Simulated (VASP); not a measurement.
# Cs2Se: band edges, masses and strain, part 8 of 11

The runs below take Cs2Se at its given cell and follow the band edges through several levels. The start is a computed cell from the Materials Project.

VASP 6.6.1, plane waves and PAW; the level of theory is named at each step.

So far, least gap on mesh and path (eV): step 3 (bands on a dense mesh, LDA) 1.07; step 5 (bands with spin-orbit coupling, LDA, spin-orbit coupling) 1.03; step 8 (bands on the mesh of the strain series, LDA) 1.07; step 10 (bands of the strained cell, strain hydrostatic -0.5 %, LDA) 1.08; step 14 (bands of the strained cell, strain along x -0.5 %, LDA) 1.07.

## (16) Bands of the strained cell, strain along x 0.5 %

Level of this step: LDA; plane waves and PAW (Cs_sv, Se) (VASP).

Contents of INCAR:

```
SYSTEM = Cs2Se
PREC = Accurate
ENCUT = 400
EDIFF = 1E-06
NELM = 100
ISMEAR = 0
SIGMA = 0.02
LREAL = .FALSE.
ALGO = Normal
GGA = CA
NBANDS = 25
LORBIT = 11
LWAVE = .FALSE.
LCHARG = .FALSE.
KPAR = 4
ISIF = 2
```

Contents of POSCAR:

```
Cs2Se
1.0
    5.5325319486      0.0000000000      0.0000000000
   -2.7662659743      4.7674758360      0.0000000000
    0.0000000000      0.0000000000      6.6264140000
Cs Se
2 1
Direct
    0.6664411652      0.3328823294      0.7863360463
    0.3335588348      0.6671176706      0.2136639537
    0.0000000000      0.0000000000      0.0000000000
```

Contents of KPOINTS:

```
Automatic mesh
0
Gamma
6 6 4
0 0 0
```

Contents of KPOINTS_OPT:

```
Line mode
16
Line-mode
Reciprocal
  0.00000000   0.00000000   0.00000000 GAMMA
  0.66833750  -0.33416875   0.00000000 X

  0.66833750  -0.33416875   0.00000000 X
  0.50000000   0.00000000   0.00000000 S

  0.50000000   0.00000000   0.00000000 S
  0.50000000   0.00000000   0.50000000 R

  0.50000000   0.00000000   0.50000000 R
  0.66833750  -0.33416875   0.50000000 A

  0.66833750  -0.33416875   0.50000000 A
  0.00000000   0.00000000   0.50000000 Z

  0.00000000   0.00000000   0.50000000 Z
  0.00000000   0.00000000   0.00000000 GAMMA

  0.00000000   0.00000000   0.00000000 GAMMA
  0.00000000   0.50000000   0.00000000 Y

  0.00000000   0.50000000   0.00000000 Y
  0.33166250   0.33416875   0.00000000 X1

  0.33166250   0.33416875   0.00000000 X1
  0.33166250   0.33416875   0.50000000 A1

  0.33166250   0.33416875   0.50000000 A1
  0.00000000   0.50000000   0.50000000 T

  0.00000000   0.50000000   0.50000000 T
  0.00000000   0.50000000   0.00000000 Y

  0.00000000   0.00000000   0.50000000 Z
  0.00000000   0.50000000   0.50000000 T
```

Potentials, in the order of the species: Cs_sv and Se (LDA family, release 64).

Started as:

```sh
> mpirun -np 4 vasp_std
```

The log of the run:

```text
[... set-up lines as in an earlier step ...]
 entering main loop
       N       E                     dE             d eps       ncg     rms          rms(c)
DAV:   1     0.129428520226E+03    0.12943E+03   -0.76485E+03  2350   0.614E+02
DAV:   2     0.180323805033E+01   -0.12763E+03   -0.12213E+03  3130   0.135E+02
DAV:   3    -0.108619562242E+02   -0.12665E+02   -0.12625E+02  3061   0.449E+01
DAV:   4    -0.110230309822E+02   -0.16107E+00   -0.16103E+00  2772   0.595E+00
[...]
DAV:  13    -0.908965634877E+01   -0.32488E-05   -0.16644E-04  2833   0.435E-02    0.134E-02
DAV:  14    -0.908965510319E+01    0.12456E-05   -0.66405E-06  2866   0.106E-02    0.575E-03
DAV:  15    -0.908965436073E+01    0.74247E-06   -0.82759E-06  2972   0.731E-03
   1 F= -.90896544E+01 E0= -.90896544E+01  d E =-.831811E-25
 Start KPOINTS_OPT (optional k-point list driver)
k-point batch [1-47\192]
       N       E                     dE             ncg
DAV:   1    -0.355301686479E+04   -0.23482E+05     2350
DAV:   2    -0.922043586266E+04   -0.56674E+04     2970
DAV:   3    -0.980314448030E+04   -0.58271E+03     3075
DAV:   4    -0.981081031153E+04   -0.76658E+01     2810
DAV:   5    -0.981087685472E+04   -0.66543E-01     3045
DAV:   6    -0.981087767929E+04   -0.82457E-03     2817
DAV:   7    -0.981087769241E+04   -0.13114E-04     3086
DAV:   8    -0.981087769259E+04   -0.18015E-06     2305
[...]
k-point batch [189-192\192]
       N       E                     dE             ncg
DAV:   1     0.201734242939E+05   -0.24618E+04      200
DAV:   2     0.196891599142E+05   -0.48426E+03      253
DAV:   3     0.196400960975E+05   -0.49064E+02      248
DAV:   4     0.196394518607E+05   -0.64424E+00      240
DAV:   5     0.196394461994E+05   -0.56613E-02      271
DAV:   6     0.196394461315E+05   -0.67973E-04      247
DAV:   7     0.196394461305E+05   -0.10188E-05      270
DAV:   8     0.196394461304E+05   -0.12889E-07      190
```

Run time: 72 s. Hardware: 4 MPI ranks of Intel Xeon Platinum 8488C (Sapphire Rapids), shared host; peak memory 1.3 GiB.

Parts of OUTCAR (step 16):

```text
  Total       -0.9775195     -0.9194977     -0.3724282      0.0000000      0.0083841      0.0000000
  in kB       -8.9607638     -8.4288869     -3.4139889      0.0000000      0.0768559      0.0000000
  external PRESSURE =      -6.9345465 kB  Pullay stress =       0.0000000 kB

 POSITION                                       TOTAL-FORCE (eV/Angst)
 -----------------------------------------------------------------------------------
      2.76627      1.58701      5.21059        -0.000000     -0.001345      0.003866
     -0.00000      3.18047      1.41583         0.000000      0.001345     -0.003866
      0.00000      0.00000      0.00000         0.000000      0.000000      0.000000
 -----------------------------------------------------------------------------------
    total drift:                                0.000000     -0.000000     -0.000000

  FREE ENERGIE OF THE ION-ELECTRON SYSTEM (eV)
  ---------------------------------------------------
  free  energy   TOTEN  =        -9.0896543607 eV

  energy  without entropy=       -9.0896543607  energy(sigma->0) =       -9.08965436

[... 2 parts as in an earlier step ...]

[... 1 further part left out ...]
[key lines of the parts left out:]
E-fermi :   0.1100
```

The electronic bands at the labelled points (eV, zero at the valence-band top; v1 is the highest filled band, c1 the lowest empty one):

| point | v4 | v3 | v2 | v1 | c1 | c2 | c3 | c4 |
| --- | --- | --- | --- | --- | --- | --- | --- | --- |
| Γ | -8.16 | -0.57 | -0.44 | -0.44 | 1.06 | 3.72 | 4.21 | 4.22 |
| 0.53 of the way | -8.02 | -0.57 | -0.37 | -0.14 | 2.14 | 2.84 | 3.32 | 4.36 |
| X | -8.04 | -0.27 | -0.27 | -0.06 | 2.59 | 2.59 | 2.72 | 4.90 |
| 0.53 of the way | -8.03 | -0.50 | -0.18 | -0.02 | 2.57 | 2.68 | 2.83 | 4.44 |
| S | -8.02 | -0.62 | -0.16 | 0.00 | 2.57 | 2.78 | 2.88 | 4.35 |
| 0.53 of the way | -7.98 | -0.62 | -0.15 | -0.04 | 2.72 | 2.92 | 3.26 | 4.42 |
| R | -7.95 | -0.63 | -0.15 | -0.06 | 2.74 | 3.20 | 3.72 | 4.47 |
| 0.47 of the way | -7.96 | -0.53 | -0.21 | -0.10 | 2.92 | 3.26 | 3.85 | 3.91 |
| A | -7.98 | -0.31 | -0.31 | -0.19 | 3.23 | 3.23 | 3.70 | 4.24 |
| 0.47 of the way | -8.04 | -0.53 | -0.43 | -0.19 | 2.67 | 3.38 | 3.71 | 4.18 |
| Z | -8.20 | -0.76 | -0.48 | -0.47 | 2.64 | 3.07 | 3.68 | 3.71 |
| 0.47 of the way | -8.18 | -0.69 | -0.46 | -0.46 | 1.65 | 3.84 | 3.87 | 3.90 |
| Γ | -8.16 | -0.57 | -0.44 | -0.44 | 1.06 | 3.72 | 4.21 | 4.22 |
| 0.53 of the way | -8.03 | -0.64 | -0.29 | -0.27 | 1.98 | 2.91 | 3.56 | 4.19 |
| Y | -8.03 | -0.61 | -0.17 | 0.00 | 2.58 | 2.78 | 2.88 | 4.34 |
| 0.47 of the way | -8.03 | -0.50 | -0.19 | -0.02 | 2.58 | 2.69 | 2.83 | 4.43 |
| X1 | -8.04 | -0.27 | -0.27 | -0.06 | 2.59 | 2.59 | 2.72 | 4.90 |
| 0.47 of the way | -8.01 | -0.29 | -0.29 | -0.12 | 2.81 | 2.81 | 3.06 | 4.66 |
| A1 | -7.98 | -0.31 | -0.31 | -0.19 | 3.23 | 3.23 | 3.70 | 4.24 |
| 0.47 of the way | -7.97 | -0.50 | -0.22 | -0.11 | 2.96 | 3.28 | 3.85 | 3.89 |
| T | -7.95 | -0.62 | -0.15 | -0.06 | 2.75 | 3.21 | 3.73 | 4.47 |
| 0.53 of the way | -7.99 | -0.62 | -0.16 | -0.03 | 2.71 | 2.87 | 3.19 | 4.40 |
| Y | -8.03 | -0.61 | -0.17 | 0.00 | 2.58 | 2.78 | 2.88 | 4.34 |
| jump to Z | -8.20 | -0.76 | -0.48 | -0.47 | 2.64 | 3.07 | 3.68 | 3.71 |
| 0.53 of the way | -8.05 | -0.63 | -0.32 | -0.30 | 2.60 | 3.32 | 4.02 | 4.06 |
| T | -7.95 | -0.62 | -0.15 | -0.06 | 2.75 | 3.21 | 3.73 | 4.47 |

Of the projections kept (Cs, Se), the largest for each band there; the rest of the weight can lie on other orbitals:

| point | v4 | v3 | v2 | v1 | c1 | c2 | c3 | c4 |
| --- | --- | --- | --- | --- | --- | --- | --- | --- |
| Γ | Cs 1.00 | Se 0.93 | Se 0.88 | Se 0.88 | Cs 0.69 | Se 0.53 | Cs 0.94 | Cs 0.94 |
| X | Cs 0.85 | Se 0.85 | Se 0.85 | Se 0.92 | Cs 0.88 | Cs 0.87 | Cs 0.95 | Cs 0.97 |
| S | Cs 0.87 | Se 0.88 | Se 0.86 | Se 0.89 | Cs 0.97 | Cs 0.60 | Cs 0.91 | Cs 0.92 |
| R | Cs 0.90 | Se 0.89 | Se 0.86 | Se 0.87 | Cs 0.93 | Cs 0.74 | Cs 0.95 | Cs 0.51 |
| A | Cs 0.85 | Se 0.86 | Se 0.86 | Se 0.90 | Cs 0.93 | Cs 0.93 | Cs 0.63 | Cs 0.78 |
| Z | Cs 1.00 | Se 0.91 | Se 0.89 | Se 0.89 | Se 0.54 | Cs 0.63 | Cs 0.94 | Cs 0.94 |

Between step 8 and this run (strain along x 0.5 %) the value for the least gap on mesh and path moves from 1.07 eV to 1.06 eV.

## (17) Strained cell, atoms relaxed

Changes to INCAR since step 16:

```diff
@@ -10,3 +10,3 @@
 GGA = CA
-NBANDS = 25
+NBANDS = 18
 LORBIT = 11
@@ -15,2 +15,5 @@
 KPAR = 4
+IBRION = 2
+NSW = 30
 ISIF = 2
+EDIFFG = -0.003
```

Contents of POSCAR:

```
Cs2Se
1.0
    5.5050069140      0.0000000000      0.0000000000
   -2.7525034570      4.7436384568      0.0000000000
    0.0000000000      0.0000000000      6.6264140000
Cs Se
2 1
Direct
    0.6666666670      0.3333333330      0.7857068537
    0.3333333330      0.6666666670      0.2142931463
    0.0000000000      0.0000000000      0.0000000000
```

KPOINTS is that of step 16.

Started as:

```sh
> mpirun -np 4 vasp_std
```

The log of the run:

```text
[... set-up lines as in an earlier step ...]
 entering main loop
       N       E                     dE             d eps       ncg     rms          rms(c)
DAV:   1     0.139501793262E+03    0.13950E+03   -0.79292E+03  1692   0.852E+02
DAV:   2     0.313867811249E+01   -0.13636E+03   -0.13326E+03  2222   0.172E+02
DAV:   3    -0.108329962451E+02   -0.13972E+02   -0.13954E+02  1862   0.601E+01
DAV:   4    -0.110296771685E+02   -0.19668E+00   -0.19662E+00  2470   0.870E+00
[...]
DAV:  13    -0.909823382204E+01   -0.22243E-04   -0.23347E-04  2152   0.593E-02    0.102E-02
DAV:  14    -0.909823265918E+01    0.11629E-05   -0.70786E-06  2192   0.122E-02    0.424E-03
DAV:  15    -0.909823169932E+01    0.95986E-06   -0.54556E-06  1554   0.771E-03
   1 F= -.90982317E+01 E0= -.90982317E+01  d E =-.909823E+01
[... from here on, the cycles between the ionic steps are left out ...]
   2 F= -.90982573E+01 E0= -.90982573E+01  d E =-.256407E-04
   3 F= -.90983237E+01 E0= -.90983237E+01  d E =-.919716E-04
   4 F= -.90984107E+01 E0= -.90984107E+01  d E =-.179026E-03
   5 F= -.90984005E+01 E0= -.90984005E+01  d E =-.168756E-03
   6 F= -.90984367E+01 E0= -.90984367E+01  d E =-.204978E-03
[...]
reached required accuracy - stopping structural energy minimisation
```

Wall time 46 s (4 MPI ranks); peak memory 0.96 GiB; 2.8 min of CPU time.

From OUTCAR (step 17):

```text
  Total       -0.8710280     -0.8192032     -0.3682881      0.0000000      0.0026558      0.0000000
  in kB       -8.0648199     -7.5849758     -3.4099672      0.0000000      0.0245903      0.0000000
  external PRESSURE =      -6.3532543 kB  Pullay stress =       0.0000000 kB

 POSITION                                       TOTAL-FORCE (eV/Angst)
 -----------------------------------------------------------------------------------
      2.75250      1.57746      5.19469         0.000000      0.000822     -0.000424
     -0.00000      3.16618      1.43172         0.000000     -0.000822      0.000424
      0.00000      0.00000      0.00000         0.000000      0.000000      0.000000
 -----------------------------------------------------------------------------------
    total drift:                                0.000000     -0.000000     -0.000000

  FREE ENERGIE OF THE ION-ELECTRON SYSTEM (eV)
  ---------------------------------------------------
  free  energy   TOTEN  =        -9.0984366768 eV

  energy  without entropy=       -9.0984366768  energy(sigma->0) =       -9.09843668

[... 2 parts as in an earlier step ...]

[... 2 further parts left out ...]
[key lines of the parts left out:]
E-fermi :   0.1219
```

## (18) Bands of the strained cell

Changes to INCAR since step 17:

```diff
@@ -10,3 +10,3 @@
 GGA = CA
-NBANDS = 18
+NBANDS = 25
 LORBIT = 11
@@ -15,5 +15,2 @@
 KPAR = 4
-IBRION = 2
-NSW = 30
 ISIF = 2
-EDIFFG = -0.003
```

Contents of POSCAR:

```
Cs2Se
1.0
    5.5050069140      0.0000000000      0.0000000000
   -2.7525034570      4.7436384568      0.0000000000
    0.0000000000      0.0000000000      6.6264140000
Cs Se
2 1
Direct
    0.6662705822      0.3325411635      0.7839370902
    0.3337294178      0.6674588365      0.2160629098
    0.0000000000      0.0000000000      0.0000000000
```

KPOINTS is that of step 17.

Contents of KPOINTS_OPT:

```
Line mode
16
Line-mode
Reciprocal
  0.00000000   0.00000000   0.00000000 GAMMA
  0.66834592  -0.33417296   0.00000000 X

  0.66834592  -0.33417296   0.00000000 X
  0.50000000   0.00000000   0.00000000 S

  0.50000000   0.00000000   0.00000000 S
  0.50000000   0.00000000   0.50000000 R

  0.50000000   0.00000000   0.50000000 R
  0.66834592  -0.33417296   0.50000000 A

  0.66834592  -0.33417296   0.50000000 A
  0.00000000   0.00000000   0.50000000 Z

  0.00000000   0.00000000   0.50000000 Z
  0.00000000   0.00000000   0.00000000 GAMMA

  0.00000000   0.00000000   0.00000000 GAMMA
  0.00000000   0.50000000   0.00000000 Y

  0.00000000   0.50000000   0.00000000 Y
  0.33165408   0.33417296   0.00000000 X1

  0.33165408   0.33417296   0.00000000 X1
  0.33165408   0.33417296   0.50000000 A1

  0.33165408   0.33417296   0.50000000 A1
  0.00000000   0.50000000   0.50000000 T

  0.00000000   0.50000000   0.50000000 T
  0.00000000   0.50000000   0.00000000 Y

  0.00000000   0.00000000   0.50000000 Z
  0.00000000   0.50000000   0.50000000 T
```

Started as:

```sh
> mpirun -np 4 vasp_std
```

The log of the run:

```text
[... set-up lines as in an earlier step ...]
 entering main loop
       N       E                     dE             d eps       ncg     rms          rms(c)
DAV:   1     0.130895305029E+03    0.13090E+03   -0.76051E+03  2350   0.613E+02
DAV:   2     0.220703613449E+01   -0.12869E+03   -0.12308E+03  3042   0.135E+02
DAV:   3    -0.108559812503E+02   -0.13063E+02   -0.13020E+02  3100   0.454E+01
DAV:   4    -0.110240058092E+02   -0.16802E+00   -0.16798E+00  2835   0.608E+00
[...]
DAV:  13    -0.909843933056E+01   -0.51572E-05   -0.16294E-04  2847   0.427E-02    0.148E-02
DAV:  14    -0.909843758317E+01    0.17474E-05   -0.69450E-06  2822   0.109E-02    0.619E-03
DAV:  15    -0.909843667161E+01    0.91155E-06   -0.89718E-06  2961   0.766E-03
   1 F= -.90984367E+01 E0= -.90984367E+01  d E =-.131284E-36
 Start KPOINTS_OPT (optional k-point list driver)
k-point batch [1-47\192]
       N       E                     dE             ncg
DAV:   1    -0.352394649077E+04   -0.22938E+05     2350
DAV:   2    -0.916714234404E+04   -0.56432E+04     2904
DAV:   3    -0.975638075856E+04   -0.58924E+03     3113
DAV:   4    -0.976414583801E+04   -0.77651E+01     2819
DAV:   5    -0.976421242445E+04   -0.66586E-01     3101
DAV:   6    -0.976421321565E+04   -0.79120E-03     2915
DAV:   7    -0.976421322699E+04   -0.11339E-04     3069
DAV:   8    -0.976421322715E+04   -0.15852E-06     2235
[...]
k-point batch [189-192\192]
       N       E                     dE             ncg
DAV:   1     0.198782828684E+05   -0.23417E+04      200
DAV:   2     0.193849224299E+05   -0.49336E+03      245
DAV:   3     0.193332108843E+05   -0.51712E+02      264
DAV:   4     0.193325258396E+05   -0.68504E+00      232
DAV:   5     0.193325198997E+05   -0.59399E-02      263
DAV:   6     0.193325198264E+05   -0.73247E-04      248
DAV:   7     0.193325198253E+05   -0.11529E-05      264
DAV:   8     0.193325198252E+05   -0.20231E-07      208
```

It took 68 s on 4 MPI ranks; peak memory 1.3 GiB.

From OUTCAR (step 18):

```text
  Total       -0.8750262     -0.8231457     -0.3752921      0.0000000      0.0025114      0.0000000
  in kB       -8.1018394     -7.6214791     -3.4748175      0.0000000      0.0232529      0.0000000
  external PRESSURE =      -6.3993787 kB  Pullay stress =       0.0000000 kB

 POSITION                                       TOTAL-FORCE (eV/Angst)
 -----------------------------------------------------------------------------------
      2.75250      1.57746      5.19469         0.000000      0.000843     -0.000215
     -0.00000      3.16618      1.43172         0.000000     -0.000843      0.000215
      0.00000      0.00000      0.00000         0.000000      0.000000      0.000000
 -----------------------------------------------------------------------------------
    total drift:                                0.000000     -0.000000     -0.000000

  FREE ENERGIE OF THE ION-ELECTRON SYSTEM (eV)
  ---------------------------------------------------
  free  energy   TOTEN  =        -9.0984366716 eV

  energy  without entropy=       -9.0984366716  energy(sigma->0) =       -9.09843667

[... 2 parts as in an earlier step ...]

[... 1 further part left out ...]
[key lines of the parts left out:]
E-fermi :   0.1752
```

Electronic bands along the path, in eV, zero at the valence-band top; v1 is the highest filled band, c1 the lowest empty one:

| point | v4 | v3 | v2 | v1 | c1 | c2 | c3 | c4 |
| --- | --- | --- | --- | --- | --- | --- | --- | --- |
| Γ | -8.14 | -0.59 | -0.44 | -0.43 | 1.07 | 3.74 | 4.24 | 4.25 |
| 0.47 of the way | -8.01 | -0.59 | -0.40 | -0.20 | 2.00 | 2.92 | 3.47 | 4.32 |
| X | -8.02 | -0.26 | -0.26 | -0.06 | 2.60 | 2.61 | 2.71 | 4.90 |
| 0.53 of the way | -8.01 | -0.50 | -0.18 | -0.02 | 2.59 | 2.71 | 2.81 | 4.46 |
| S | -8.01 | -0.62 | -0.16 | 0.00 | 2.59 | 2.80 | 2.85 | 4.37 |
| 0.47 of the way | -7.97 | -0.62 | -0.15 | -0.03 | 2.72 | 2.88 | 3.17 | 4.43 |
| R | -7.93 | -0.63 | -0.14 | -0.06 | 2.75 | 3.20 | 3.72 | 4.47 |
| 0.53 of the way | -7.94 | -0.50 | -0.22 | -0.11 | 2.98 | 3.27 | 3.85 | 3.90 |
| A | -7.96 | -0.31 | -0.31 | -0.19 | 3.25 | 3.25 | 3.69 | 4.27 |
| 0.53 of the way | -8.04 | -0.57 | -0.44 | -0.23 | 2.63 | 3.38 | 3.81 | 4.02 |
| Z | -8.19 | -0.78 | -0.47 | -0.47 | 2.65 | 3.09 | 3.69 | 3.72 |
| 0.53 of the way | -8.16 | -0.68 | -0.45 | -0.45 | 1.53 | 3.85 | 3.95 | 3.97 |
| Γ | -8.14 | -0.59 | -0.44 | -0.43 | 1.07 | 3.74 | 4.24 | 4.25 |
| 0.47 of the way | -8.03 | -0.63 | -0.33 | -0.31 | 1.84 | 3.00 | 3.70 | 4.20 |
| Y | -8.01 | -0.61 | -0.17 | 0.00 | 2.60 | 2.81 | 2.86 | 4.37 |
| 0.47 of the way | -8.02 | -0.50 | -0.18 | -0.02 | 2.59 | 2.71 | 2.82 | 4.45 |
| X1 | -8.02 | -0.26 | -0.26 | -0.06 | 2.60 | 2.61 | 2.71 | 4.90 |
| 0.53 of the way | -7.98 | -0.29 | -0.29 | -0.14 | 2.89 | 2.89 | 3.14 | 4.62 |
| A1 | -7.96 | -0.31 | -0.31 | -0.19 | 3.25 | 3.25 | 3.69 | 4.27 |
| 0.53 of the way | -7.94 | -0.53 | -0.21 | -0.10 | 2.94 | 3.27 | 3.86 | 3.92 |
| T | -7.93 | -0.63 | -0.15 | -0.06 | 2.76 | 3.21 | 3.73 | 4.48 |
| 0.53 of the way | -7.97 | -0.62 | -0.16 | -0.03 | 2.73 | 2.89 | 3.17 | 4.42 |
| Y | -8.01 | -0.61 | -0.17 | 0.00 | 2.60 | 2.81 | 2.86 | 4.37 |
| jump to Z | -8.19 | -0.78 | -0.47 | -0.47 | 2.65 | 3.09 | 3.69 | 3.72 |
| 0.47 of the way | -8.06 | -0.64 | -0.36 | -0.33 | 2.59 | 3.36 | 3.87 | 4.00 |
| T | -7.93 | -0.63 | -0.15 | -0.06 | 2.76 | 3.21 | 3.73 | 4.48 |

Of the projections kept (Cs, Se), the largest for each band there; the rest of the weight can lie on other orbitals:

| point | v4 | v3 | v2 | v1 | c1 | c2 | c3 | c4 |
| --- | --- | --- | --- | --- | --- | --- | --- | --- |
| Γ | Cs 1.00 | Se 0.93 | Se 0.88 | Se 0.89 | Cs 0.69 | Se 0.54 | Cs 0.94 | Cs 0.94 |
| X | Cs 0.85 | Se 0.85 | Se 0.85 | Se 0.92 | Cs 0.88 | Cs 0.87 | Cs 0.95 | Cs 0.97 |
| S | Cs 0.87 | Se 0.88 | Se 0.86 | Se 0.89 | Cs 0.97 | Cs 0.60 | Cs 0.91 | Cs 0.92 |
| R | Cs 0.90 | Se 0.89 | Se 0.86 | Se 0.87 | Cs 0.93 | Cs 0.74 | Cs 0.95 | Cs 0.51 |
| A | Cs 0.85 | Se 0.86 | Se 0.86 | Se 0.89 | Cs 0.93 | Cs 0.93 | Cs 0.64 | Cs 0.77 |
| Z | Cs 1.00 | Se 0.91 | Se 0.89 | Se 0.89 | Se 0.54 | Cs 0.63 | Cs 0.94 | Cs 0.94 |

The value for the least gap on mesh and path stays at 1.07 eV, as in step 8 (changed since: strain along y -0.5 %).

[end of part 8 of 11]

[Lines on the potential files, build, host, timing and source positions are cut from VASP's logs without a mark.]

[Logs are printed without paths, hosts, clocks, repeated set-up lines and the standing remarks that a program may print on its own settings, such as how far it seeks lower states.]

[Hosts, paths, dates, database ids (printed as entryN), source tags and the programs' standing remarks are cut or masked in the printed files.]

[In band tables of VASP the shares of atoms and orbitals are scaled to a sum of 1 inside the atoms' spheres.]
